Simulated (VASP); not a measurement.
# K2LiAlF6 (Fm-3m) in VASP: a series of runs

The runs below take K2LiAlF6 through single point, with r2SCAN.

Program: VASP 6.6.1. These are calculated values, not measurements. Logs are shortened: lines on timing, memory, paths and dates and some standing lists are left out, and cuts for length are marked.

## 1. The cell of the first run

It takes space group Fm-3m (No. 225, cubic). The conventional cell has a = 7.815 Å, b = 7.815 Å, c = 7.815 Å, α = 90.00°, β = 90.00°, γ = 90.00°. Within 3.6 Å of K (site symmetry -43m) lie 12 F at 2.77 Å and 4 Li at 3.38 Å and 4 Al at 3.38 Å. Within 2.8 Å of Li (site symmetry m-3m) lie 6 F at 2.09 Å. Within 2.4 Å of Al (site symmetry m-3m) lie 6 F at 1.82 Å. Within 2.4 Å of F (site symmetry 4mm) lie 1 Al at 1.82 Å and 1 Li at 2.09 Å.

## 2. Single point, r2SCAN

Contents of POSCAR:

```
K2LiAlF6
1.0
    0.0000000000      3.9074201500      3.9074201500
    3.9074201500      0.0000000000      3.9074201500
    3.9074201500      3.9074201500      0.0000000000
K Li Al F
2 1 1 6
Direct
    0.2500000000      0.2500000000      0.2500000000
    0.7500000000      0.7500000000      0.7500000000
    0.5000000000      0.5000000000      0.5000000000
    0.0000000000      0.0000000000      0.0000000000
    0.7671308600      0.2328691400      0.2328691400
    0.2328691400      0.7671308600      0.2328691400
    0.2328691400      0.7671308600      0.7671308600
    0.7671308600      0.2328691400      0.7671308600
    0.2328691400      0.2328691400      0.7671308600
    0.7671308600      0.7671308600      0.2328691400
```

Contents of INCAR.step1:

```
SYSTEM = K2LiAlF6
  PREC = Accurate
  ENCUT = 520
  ISMEAR = -1
  SIGMA = 0.02
  LREAL = .FALSE.
  LASPH = .TRUE.
  NELM = 60
  NBANDS = 44
  GGA = PE
  ALGO = Normal
  EDIFF = 1E-4
  LWAVE = .TRUE.
  LCHARG = .FALSE.
```

Contents of INCAR.step2:

```
SYSTEM = K2LiAlF6
  PREC = Accurate
  ENCUT = 520
  EDIFF = 1E-6
  ISMEAR = -1
  SIGMA = 0.02
  LREAL = .FALSE.
  LASPH = .TRUE.
  NELM = 60
  ALGO = Normal
  ISIF = 2
  LWAVE = .FALSE.
  LCHARG = .FALSE.
  METAGGA = R2SCAN
  LMIXTAU = .TRUE.
  NBANDS = 44
  ISTART = 1
```

Contents of KPOINTS:

```
Automatic mesh
0
G
  6 6 6
  0 0 0
```

Potentials or basis: VASP PAW PBE potentials, release 64 (K_sv, Li_sv, Al, F).

Launch:

```
$ cat potpaw_PBE.64/K_sv/POTCAR potpaw_PBE.64/Li_sv/POTCAR potpaw_PBE.64/Al/POTCAR potpaw_PBE.64/F/POTCAR > POTCAR
$ cp INCAR.step1 INCAR
$ mpirun -np 1 vasp_std > vasp.out
$ cp INCAR.step2 INCAR
$ mpirun -np 1 vasp_std > vasp.out
```

OUTCAR:

```text
SYSTEM = K2LiAlF6
   PREC = Accurate
   ENCUT = 520
   EDIFF = 1E-6
   ISMEAR = -1
   LREAL = .FALSE.
   LASPH = .TRUE.
   NELM = 60
   ISIF = 2
   METAGGA = R2SCAN
   ISTART = 1

 ion  position               nearest neighbor table
   1  0.250  0.250  0.250-   5 2.77   8 2.77  10 2.77   6 2.77   7 2.77  10 2.77   7 2.77   8 2.77
                             9 2.77   5 2.77   6 2.77   9 2.77   4 3.38   4 3.38   4 3.38   4 3.38
   2  0.750  0.750  0.750-   7 2.77   8 2.77  10 2.77   5 2.77   6 2.77  10 2.77   5 2.77   8 2.77
                             9 2.77   6 2.77   7 2.77   9 2.77   4 3.38   4 3.38   4 3.38   4 3.38
   3  0.500  0.500  0.500-   5 2.09   6 2.09   7 2.09   8 2.09   9 2.09  10 2.09
   4  0.000  0.000  0.000-   5 1.82   6 1.82   7 1.82   8 1.82   9 1.82  10 1.82   2 3.38   2 3.38
                             1 3.38   2 3.38   2 3.38   1 3.38   1 3.38   1 3.38
   5  0.767  0.233  0.233-   4 1.82   3 2.09   1 2.77   2 2.77   2 2.77   1 2.77
   6  0.233  0.767  0.233-   4 1.82   3 2.09   1 2.77   2 2.77   2 2.77   1 2.77
   7  0.233  0.767  0.767-   4 1.82   3 2.09   2 2.77   2 2.77   1 2.77   1 2.77
   8  0.767  0.233  0.767-   4 1.82   3 2.09   2 2.77   2 2.77   1 2.77   1 2.77
   9  0.233  0.233  0.767-   4 1.82   3 2.09   1 2.77   2 2.77   2 2.77   1 2.77
  10  0.767  0.767  0.233-   4 1.82   3 2.09   2 2.77   2 2.77   1 2.77   1 2.77

  LATTYP: Found a face centered cubic cell.
 ALAT       =     7.8148403000

  Lattice vectors:

 A1 = (   0.0000000000,   3.9074201500,   3.9074201500)
 A2 = (   3.9074201500,   0.0000000000,   3.9074201500)
 A3 = (   3.9074201500,   3.9074201500,   0.0000000000)

Analysis of symmetry for initial positions (statically):
=====================================================================
 Subroutine PRICEL returns:
 Original cell was already a primitive cell.

 Routine SETGRP: Setting up the symmetry group for a
 face centered cubic supercell.

 Subroutine GETGRP returns: Found 48 space group operations
 (whereof 48 operations were pure point group operations)
 out of a pool of 48 trial point group operations.

The static configuration has the point symmetry O_h .

Analysis of symmetry for dynamics (positions and initial velocities):
=====================================================================
 Subroutine PRICEL returns:
 Original cell was already a primitive cell.

 Routine SETGRP: Setting up the symmetry group for a
 face centered cubic supercell.

 Subroutine GETGRP returns: Found 48 space group operations
 (whereof 48 operations were pure point group operations)
 out of a pool of 48 trial point group operations.

The dynamic configuration has the point symmetry O_h .

 Subroutine INISYM returns: Found 48 space group operations
 (whereof 48 operations are pure point group operations),
 and found     1 'primitive' translations

----------------------------------------------------------------------------------------

                                     Primitive cell

  volume of cell :     119.3165

  direct lattice vectors                    reciprocal lattice vectors
     0.000000000  3.907420150  3.907420150    -0.127961668  0.127961668  0.127961668
     3.907420150  0.000000000  3.907420150     0.127961668 -0.127961668  0.127961668
     3.907420150  3.907420150  0.000000000     0.127961668  0.127961668 -0.127961668

  length of vectors
     5.525926570  5.525926570  5.525926570     0.221636110  0.221636110  0.221636110

  position of ions in fractional coordinates (direct lattice)
     0.250000000  0.250000000  0.250000000
     0.750000000  0.750000000  0.750000000
     0.500000000  0.500000000  0.500000000
     0.000000000  0.000000000  0.000000000
     0.767130860  0.232869140  0.232869140
     0.232869140  0.767130860  0.232869140
     0.232869140  0.767130860  0.767130860
     0.767130860  0.232869140  0.767130860
     0.232869140  0.232869140  0.767130860
     0.767130860  0.767130860  0.232869140

  ion indices of the primitive-cell ions
   primitive index   ion index
                 1           1
                 2           2
                 3           3
                 4           4
                 5           5
                 6           6
                 7           7
                 8           8
                 9           9
                10          10

----------------------------------------------------------------------------------------

 KPOINTS: Automatic mesh

Automatic generation of k-mesh.
 Grid dimensions read from file:
 generate k-points for:    6    6    6

 Generating k-lattice:

  Cartesian coordinates                     Fractional coordinates (reciprocal lattice)
    -0.021326945  0.021326945  0.021326945     0.166666667  0.000000000  0.000000000
     0.021326945 -0.021326945  0.021326945     0.000000000  0.166666667  0.000000000
     0.021326945  0.021326945 -0.021326945     0.000000000  0.000000000  0.166666667

  Length of vectors
     0.036939352  0.036939352  0.036939352

  Shift w.r.t. Gamma in fractional coordinates (k-lattice)
     0.000000000  0.000000000  0.000000000

 Subroutine IBZKPT returns following result:
 ===========================================

 Found     16 irreducible k-points:

 Following reciprocal coordinates:
            Coordinates               Weight
  0.000000  0.000000  0.000000      1.000000
  0.166667  0.000000  0.000000      8.000000
  0.333333  0.000000  0.000000      8.000000
  0.500000  0.000000  0.000000      4.000000
  0.166667  0.166667  0.000000      6.000000
  0.333333  0.166667  0.000000     24.000000
[... 8 lines left out ...]
 -0.333333  0.333333  0.166667     24.000000
 -0.333333  0.500000  0.166667     12.000000
   k-points           NKPTS =     16   k-points in BZ     NKDIM =     16   number of bands    NBANDS=     44
   number of dos      NEDOS =    301   number of ions     NIONS =     10
   total plane-waves  NPLWV =  74088
   dimension x,y,z NGX =    42 NGY =   42 NGZ =   42
   dimension x,y,z NGXF=    84 NGYF=   84 NGZF=   84
   ions per type =               2   1   1   6
   NGX,Y,Z   is equivalent  to a cutoff of  12.64, 12.64, 12.64 a.u.
   NGXF,Y,Z  is equivalent  to a cutoff of  25.27, 25.27, 25.27 a.u.
 SYSTEM =  K2LiAlF6
   PREC   = accura    normal or accurate (medium, high low for compatibility)
   ISTART =      1    job   : 0-new  1-cont  2-samecut
   ICHARG =      0    charge: 1-file 2-atom 10-const
   ISPIN  =      1    spin polarized calculation?
   LNONCOLLINEAR =      F non collinear calculations
   LSORBIT =      F    spin-orbit coupling
   LASPH  =      T    aspherical Exc in radial PAW
   ENCUT  =  520.0 eV  38.22 Ry    6.18 a.u.  10.27 10.27 10.27*2*pi/ulx,y,z
   NELM   =     60;   NELMIN=  2; NELMDL=  0     # of ELM steps
   EDIFF  = 0.1E-05   stopping-criterion for ELM
   LREAL  =      F    real-space projection
   EDIFFG = 0.1E-04   stopping-criterion for IOM
   NSW    =      0    number of steps for IOM
   IBRION =     -1    ionic relax: 0-MD 1-quasi-New 2-CG
   NFREE  =      0    steps in history (QN), initial steepest desc. (CG)
   ISIF   =      2    stress and relaxation
   ISYM   =      2    0-nonsym 1-usesym 2-fastsym
   POTIM  = 0.5000    time-step for ionic-motion
   TEBEG  =    0.0;   TEEND  =   0.0 temperature during run
   PSTRESS=    0.0 pullay stress
   NELECT =      66.0000    total number of electrons
   NUPDOWN=      -1.0000    fix difference up-down
   EMIN   =  10.00;   EMAX   =-10.00  energy-range for DOS
   EFERMI =   0.00;   METHOD = LEGACY
   ISMEAR =    -1;   SIGMA  =   0.02  broadening in eV -4-tet -1-fermi 0-gaus
   EFERMI_NEDOS =   21; number of points for ismear=-14 and -15
   IALGO  =     38    algorithm
   IMIX   =      4    mixing-type and parameters
     AMIX     =   0.40;   BMIX     =  1.00
     AMIX_MAG =   1.60;   BMIX_MAG =  1.00
  volume/ion in A,a.u.               =      11.93        80.52
  Fermi-wavevector in a.u.,A,eV,Ry     =   1.343866  2.539539 24.571800  1.805976
  Thomas-Fermi vector in A             =   2.471906
   LORBIT       =      0    0 simple, 1 ext, 2 COOP (PROOUT), +10 PAW based schemes
   METAGGA = R2SCAN    functional components
   LHFCALC =     F    Hartree Fock is set to
   AEXX    =    0.0000 exact exchange contribution
   IVDW    =     0    specifies the selected vdW correction
   LEPSILON=     F    determine dielectric tensor
   LRPA    =     F    only Hartree local field effects (RPA)
 non-spin polarized calculation
  energy-cutoff  :      520.00
  volume of cell :      119.32
 maximum number of plane-waves:      3250
 NGX is ok and might be reduce to    42
   NGX = 21   NGY = 21   NGZ = 21

 number of electron      65.9999970 magnetization

 Free energy of the ion-electron system (eV)
  ---------------------------------------------------
  ext. energy  EPLUGINS =         0.00000000
  ---------------------------------------------------
  free energy    TOTEN  =       -74.75204280 eV

  energy without entropy =      -74.75204280  energy(sigma->0) =      -74.75204280

 E-fermi :  -1.3457     XC(G=0): -10.3144

 val. band max:       -1.8267043878   @ k =   0.0000   0.0000   0.0000
 cond. band min:       7.0881745390   @ k =   0.0000   0.0000   0.0000
 fundamental gap:      8.9148789269
 Fermi energy:        -1.3456775980

 k-point     1 :       0.0000    0.0000    0.0000
  band No.  band energies     occupation
      1     -44.3711      2.00000
      2     -28.2098      2.00000
      3     -28.1208      2.00000
      4     -23.6101      2.00000
      5     -22.9552      2.00000
      6     -22.9552      2.00000
[... 36 lines left out ...]
     43      13.2308      0.00000
     44      13.5789      0.00000

 k-point     2 :       0.1667    0.0000    0.0000
  band No.  band energies     occupation
      1     -44.3711      2.00000
      2     -28.2014      2.00000
      3     -28.1244      2.00000
      4     -23.6028      2.00000
      5     -22.9821      2.00000
      6     -22.9439      2.00000
[... 36 lines left out ...]
     43      13.1211      0.00000
     44      13.2630      0.00000

 k-point     3 :       0.3333    0.0000    0.0000
  band No.  band energies     occupation
      1     -44.3711      2.00000
      2     -28.1802      2.00000
      3     -28.1359      2.00000
      4     -23.5855      2.00000
      5     -23.0385      2.00000
      6     -22.9169      2.00000
[... 36 lines left out ...]
     43      12.3241      0.00000
     44      12.3241      0.00000

 k-point     4 :       0.5000    0.0000    0.0000
  band No.  band energies     occupation
      1     -44.3711      2.00000
      2     -28.1560      2.00000
      3     -28.1551      2.00000
      4     -23.5751      2.00000
      5     -23.0683      2.00000
      6     -22.8996      2.00000
[... 506 lines left out ...]
     43      12.3023      0.00000
     44      12.5239      0.00000

 k-point    15 :      -0.3333    0.3333    0.1667
  band No.  band energies     occupation
      1     -44.3711      2.00000
      2     -28.1531      2.00000
      3     -28.1529      2.00000
      4     -23.5631      2.00000
      5     -23.0305      2.00000
      6     -22.9477      2.00000
[... 36 lines left out ...]
     43      12.3063      0.00000
     44      12.5117      0.00000

 k-point    16 :      -0.3333    0.5000    0.1667
  band No.  band energies     occupation
      1     -44.3711      2.00000
      2     -28.1593      2.00000
      3     -28.1450      2.00000
      4     -23.5595      2.00000
      5     -23.0007      2.00000
      6     -22.9691      2.00000
[... 36 lines left out ...]
     43      12.3656      0.00000
     44      12.5654      0.00000

------------------------ aborting loop because EDIFF is reached ----------------------------------------

  FORCE on cell =-STRESS in cart. coord.  units (eV):
  Direction    XX          YY          ZZ          XY          YZ          ZX
  --------------------------------------------------------------------------------------
  -------------------------------------------------------------------------------------
  Total       -0.2056533     -0.2056533     -0.2056533     -0.0000000      0.0000000     -0.0000000
  in kB       -2.7615055     -2.7615055     -2.7615055     -0.0000000      0.0000000     -0.0000000
  external PRESSURE =      -2.7615055 kB  Pullay stress =       0.0000000 kB

 VOLUME and BASIS-vectors are now :
 -----------------------------------------------------------------------------
  energy-cutoff  :      520.00
  volume of cell :      119.32
      direct lattice vectors                 reciprocal lattice vectors
     0.000000000  3.907420150  3.907420150    -0.127961668  0.127961668  0.127961668
     3.907420150  0.000000000  3.907420150     0.127961668 -0.127961668  0.127961668
     3.907420150  3.907420150  0.000000000     0.127961668  0.127961668 -0.127961668

 POSITION                                       TOTAL-FORCE (eV/Angst)
 -----------------------------------------------------------------------------------
      1.95371      1.95371      1.95371        -0.000000      0.000000      0.000000
      5.86113      5.86113      5.86113        -0.000000      0.000000     -0.000000
      3.90742      3.90742      3.90742        -0.000000      0.000000      0.000000
      0.00000      0.00000      0.00000        -0.000000      0.000000      0.000000
      1.81984      3.90742      3.90742         0.037703      0.000000      0.000000
      3.90742      1.81984      3.90742        -0.000000      0.037703      0.000000
      5.99501      3.90742      3.90742        -0.037703      0.000000      0.000000
      3.90742      5.99501      3.90742        -0.000000     -0.037703      0.000000
      3.90742      3.90742      1.81984        -0.000000      0.000000      0.037703
      3.90742      3.90742      5.99501        -0.000000      0.000000     -0.037703
 -----------------------------------------------------------------------------------
    total drift:                                0.000000      0.000000      0.000000

  FREE ENERGIE OF THE ION-ELECTRON SYSTEM (eV)
  ---------------------------------------------------
  free  energy   TOTEN  =       -74.7520428005 eV

  energy  without entropy=      -74.7520428005  energy(sigma->0) =      -74.75204280
```

Run time: 3.3 min. Hardware: 1 thread of Intel Xeon 6975P-C (Granite Rapids), shared host; peak memory 0.33 GiB.

What came out:

- Free energy: -74.7520 eV
- Largest force: 0.038 eV/Å
- Band gap on the k mesh: 8.91 eV

Forces on the atoms (eV/Å):
```
K    0.000  0.000  0.000
K    0.000  0.000  0.000
Li   0.000  0.000  0.000
Al   0.000  0.000  0.000
F    0.038  0.000  0.000
F    0.000  0.038  0.000
F   -0.038  0.000  0.000
F    0.000 -0.038  0.000
F    0.000  0.000  0.038
F    0.000  0.000 -0.038
```

Caveat: the cutoff is under 1.25 times the usual one of these potentials, so pressure, stress and relaxed cells hold a basis-set (Pulay) error; the PAW data sets were made with another functional, which shifts forces and pressure a little. r2SCAN opens gaps a little over a GGA but as a rule still falls short of measured ones.

## 3. Single point, r2SCAN

This run uses another cell than the first one, of 12.17 Å³/atom.

Contents of POSCAR:

```
K2LiAlF6
1.0
    0.0000000000      3.9332978600      3.9332978600
    3.9332978600      0.0000000000      3.9332978600
    3.9332978600      3.9332978600      0.0000000000
K Li Al F
2 1 1 6
Direct
    0.2500000000      0.2500000000      0.2500000000
    0.7500000000      0.7500000000      0.7500000000
    0.5000000000      0.5000000000      0.5000000000
    0.0000000000      0.0000000000      0.0000000000
    0.7681721810      0.2318278190      0.2318278190
    0.2318278190      0.7681721810      0.2318278190
    0.2318278190      0.7681721810      0.7681721810
    0.7681721810      0.2318278190      0.7681721810
    0.2318278190      0.2318278190      0.7681721810
    0.7681721810      0.7681721810      0.2318278190
```

Contents of INCAR.step1:

```
PREC     = Accurate       # precision mode
ENCUT    = 520            # plane-wave cutoff, eV
ISMEAR   = -1             # smearing method
SIGMA    = 0.02           # smearing width, eV
LREAL    = F              # projectors in reciprocal space
LASPH    = T              # aspherical terms in the spheres
NELM     = 60             # most SCF steps
NBANDS   = 44             # bands
GGA      = PE             # functional
ALGO     = Normal         # electronic algorithm
EDIFF    = 1E-4           # SCF threshold, eV
LWAVE    = T              # write WAVECAR
LCHARG   = F              # write CHGCAR
```

Contents of INCAR.step2:

```
PREC     = Accurate       # precision mode
ENCUT    = 520            # plane-wave cutoff, eV
EDIFF    = 1E-6           # SCF threshold, eV
ISMEAR   = -1             # smearing method
SIGMA    = 0.02           # smearing width, eV
LREAL    = F              # projectors in reciprocal space
LASPH    = T              # aspherical terms in the spheres
NELM     = 60             # most SCF steps
ALGO     = Normal         # electronic algorithm
ISIF     = 2              # what is computed and relaxed
LWAVE    = F              # write WAVECAR
LCHARG   = F              # write CHGCAR
METAGGA  = R2SCAN         # meta-GGA
LMIXTAU  = T            
NBANDS   = 44             # bands
ISTART   = 1
```

Contents of KPOINTS:

```
Automatic mesh
0
Gamma
  6 6 6
```

Potentials or basis: VASP PAW PBE potentials, release 64 (K_sv, Li_sv, Al, F).

Launch:

```
$ cat potpaw_PBE.64/K_sv/POTCAR potpaw_PBE.64/Li_sv/POTCAR potpaw_PBE.64/Al/POTCAR potpaw_PBE.64/F/POTCAR > POTCAR
$ cp INCAR.step1 INCAR
$ mpirun -np 1 vasp_std > vasp.out
$ cp INCAR.step2 INCAR
$ mpirun -np 1 vasp_std > vasp.out
```

Run time: 3.9 min. Hardware: 1 thread of Intel Xeon 6975P-C (Granite Rapids), shared host; peak memory 0.32 GiB.

The run converged. Its results:

```yaml
Free_energy: -74.7432 eV
Largest_force: 0.034 eV/Å
Band_gap_on_the_k_mesh: 8.76 eV
```

Forces in eV/Å, atoms in the order of the input:
```
K    0.000  0.000  0.000
K    0.000  0.000  0.000
Li   0.000  0.000  0.000
Al   0.000  0.000  0.000
F    0.034  0.000  0.000
F    0.000  0.034  0.000
F   -0.034  0.000  0.000
F    0.000 -0.034  0.000
F    0.000  0.000  0.034
F    0.000  0.000 -0.034
```

Levels at points of the mesh, in eV from the valence-band top:
```
           k point  band 31  band 32  band 33  band 34  band 35  band 36
(0.00, 0.00, 0.00)     0.00     0.00     0.00     8.76    11.06    11.06
(0.50, 0.00, 0.00)    -0.26    -0.26    -0.20    10.74    11.24    12.29
(0.50, 0.50, 0.00)    -0.56    -0.56    -0.02    11.30    12.01    12.10
```

Caveat: the cutoff is under 1.25 times the usual one of these potentials, so pressure, stress and relaxed cells hold a basis-set (Pulay) error; the PAW data sets were made with another functional, which shifts forces and pressure a little. A k mesh can miss the band edges.
